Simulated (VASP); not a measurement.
MoRu under changes of volume

One of the cells (14.096 Å³/atom); the others are scaled copies at fixed shape and fractional positions:

```xyz
2
Lattice="2.7289 0.0000 0.0000 -1.3644 2.3633 0.0000 0.0000 0.0000 4.3714" Properties=species:S:1:pos:R:3 pbc="T T T"
Ru    0.0000    1.5755    2.1857
Mo    1.3644    0.7878    4.3714
```

The cell comes from a database or a generator and needn't be the stable form of this composition.

* Program: VASP 6.6.1
* Functional: LDA
* Potentials or basis: VASP PAW LDA potentials, release 64 (Ru_pv, Mo_sv)
* Cutoff: 520 eV
* k mesh: 10 × 10 × 6
* Occupations: fermi-dirac, width 0.05 eV
* Spin: no spin polarisation

| volume (Å³/atom) | energy over the lowest point (meV/atom) | pressure (GPa) |
| --- | --- | --- |
| 13.532 | ? | ? |
| 13.814 | 6.01 | 6.8 |
| 14.096 | 0.00 | 0.1 |
| 14.377 | 5.09 | -5.9 |
| 14.659 | 20.14 | -11.2 |

**Question.** What does the run at 13.532 Å³/atom give?

**Answer.** Energy over the lowest point 24.36 meV/atom; pressure 14.2 GPa.

Worked out: A Birch-Murnaghan fit of order 2 (a polynomial in V^(-2/3)) to the other rows has its minimum at 14.10 Å³/atom with B0 = V·E''(V) = 314 GPa at fixed shape and positions, which overstates the stiffness. It gives 24.23 meV/atom at 13.532 Å³/atom, against the run's 24.36, and -dE/dV = 14.1 GPa, against 14.2.

Energies are extrapolated to zero smearing.

Timing: 5 timed runs behind this (LDA equation of state; inputs of 2 atoms) took 12 to 13 s of wall time each (median 13 s), on one MPI rank of Intel Xeon Platinum 8488C (Sapphire Rapids). Launch command: `mpirun -np 1 vasp_std > vasp.out`. The hosts were shared, so the times are rough.
